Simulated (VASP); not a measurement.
Fe:

```xyz
1
Lattice="-1.4430 1.4430 1.4430 1.4430 -1.4430 1.4430 1.4430 1.4430 -1.4430" Properties=species:S:1:pos:R:3 pbc="T T T"
Fe    0.0000    0.0000    0.0000
```

```yaml
Program: VASP 6.6.1
Task: relaxation of cell and atoms
Functional: PBE
Potentials_or_basis: VASP PAW PBE potentials, release 64 (Fe)
Cutoff: 520 eV
k_mesh: 20 × 20 × 20
Occupations: gaussian, width 0.1 eV
Spin: no spin polarisation
```

At the start: pressure -26.7 GPa; volume 12.02 Å³/atom.

Where does the relaxation end?

Over 7 steps the energy falls by 147.2 meV/atom and the volume is 10.47 Å³/atom (-12.9 %); space group Im-3m (No. 229, to 0.05 Å).

The path:
| step | energy change (eV) | largest force (eV/Å) | pressure (GPa) | volume (Å³) |
| --- | --- | --- | --- | --- |
| 1 | 0.0000 | 0.0000 | -26.69 | 12.02 |
| 2 | 0.1351 | 0.0000 | 65.79 | 8.86 |
| 3 | -0.1469 | 0.0000 | -1.41 | 10.53 |
| 4 | -0.1472 | 0.0000 | -0.32 | 10.48 |
| 5 | -0.1472 | 0.0000 | 0.43 | 10.45 |
| 6 | -0.1471 | 0.0000 | -0.54 | 10.49 |
| 7 | -0.1472 | 0.0000 | 0.03 | 10.47 |

Final structure:
```
CELL_PARAMETERS angstrom
-1.37813 1.37813 1.37813
1.37813 -1.37813 1.37813
1.37813 1.37813 -1.37813
ATOMIC_POSITIONS crystal
Fe 0.00000 0.00000 0.00000
```

Caveat: the volume moved by -13 % from the deposited cell, more than functionals usually miss; the run has no spin polarisation.

The PBE cell relaxation behind this took 84 s (wall time) on one MPI rank of Intel Xeon Platinum 8259CL (Skylake/Cascade Lake). Command: `mpirun -np 1 vasp_std > vasp.out`. The host was shared, so the time is rough.
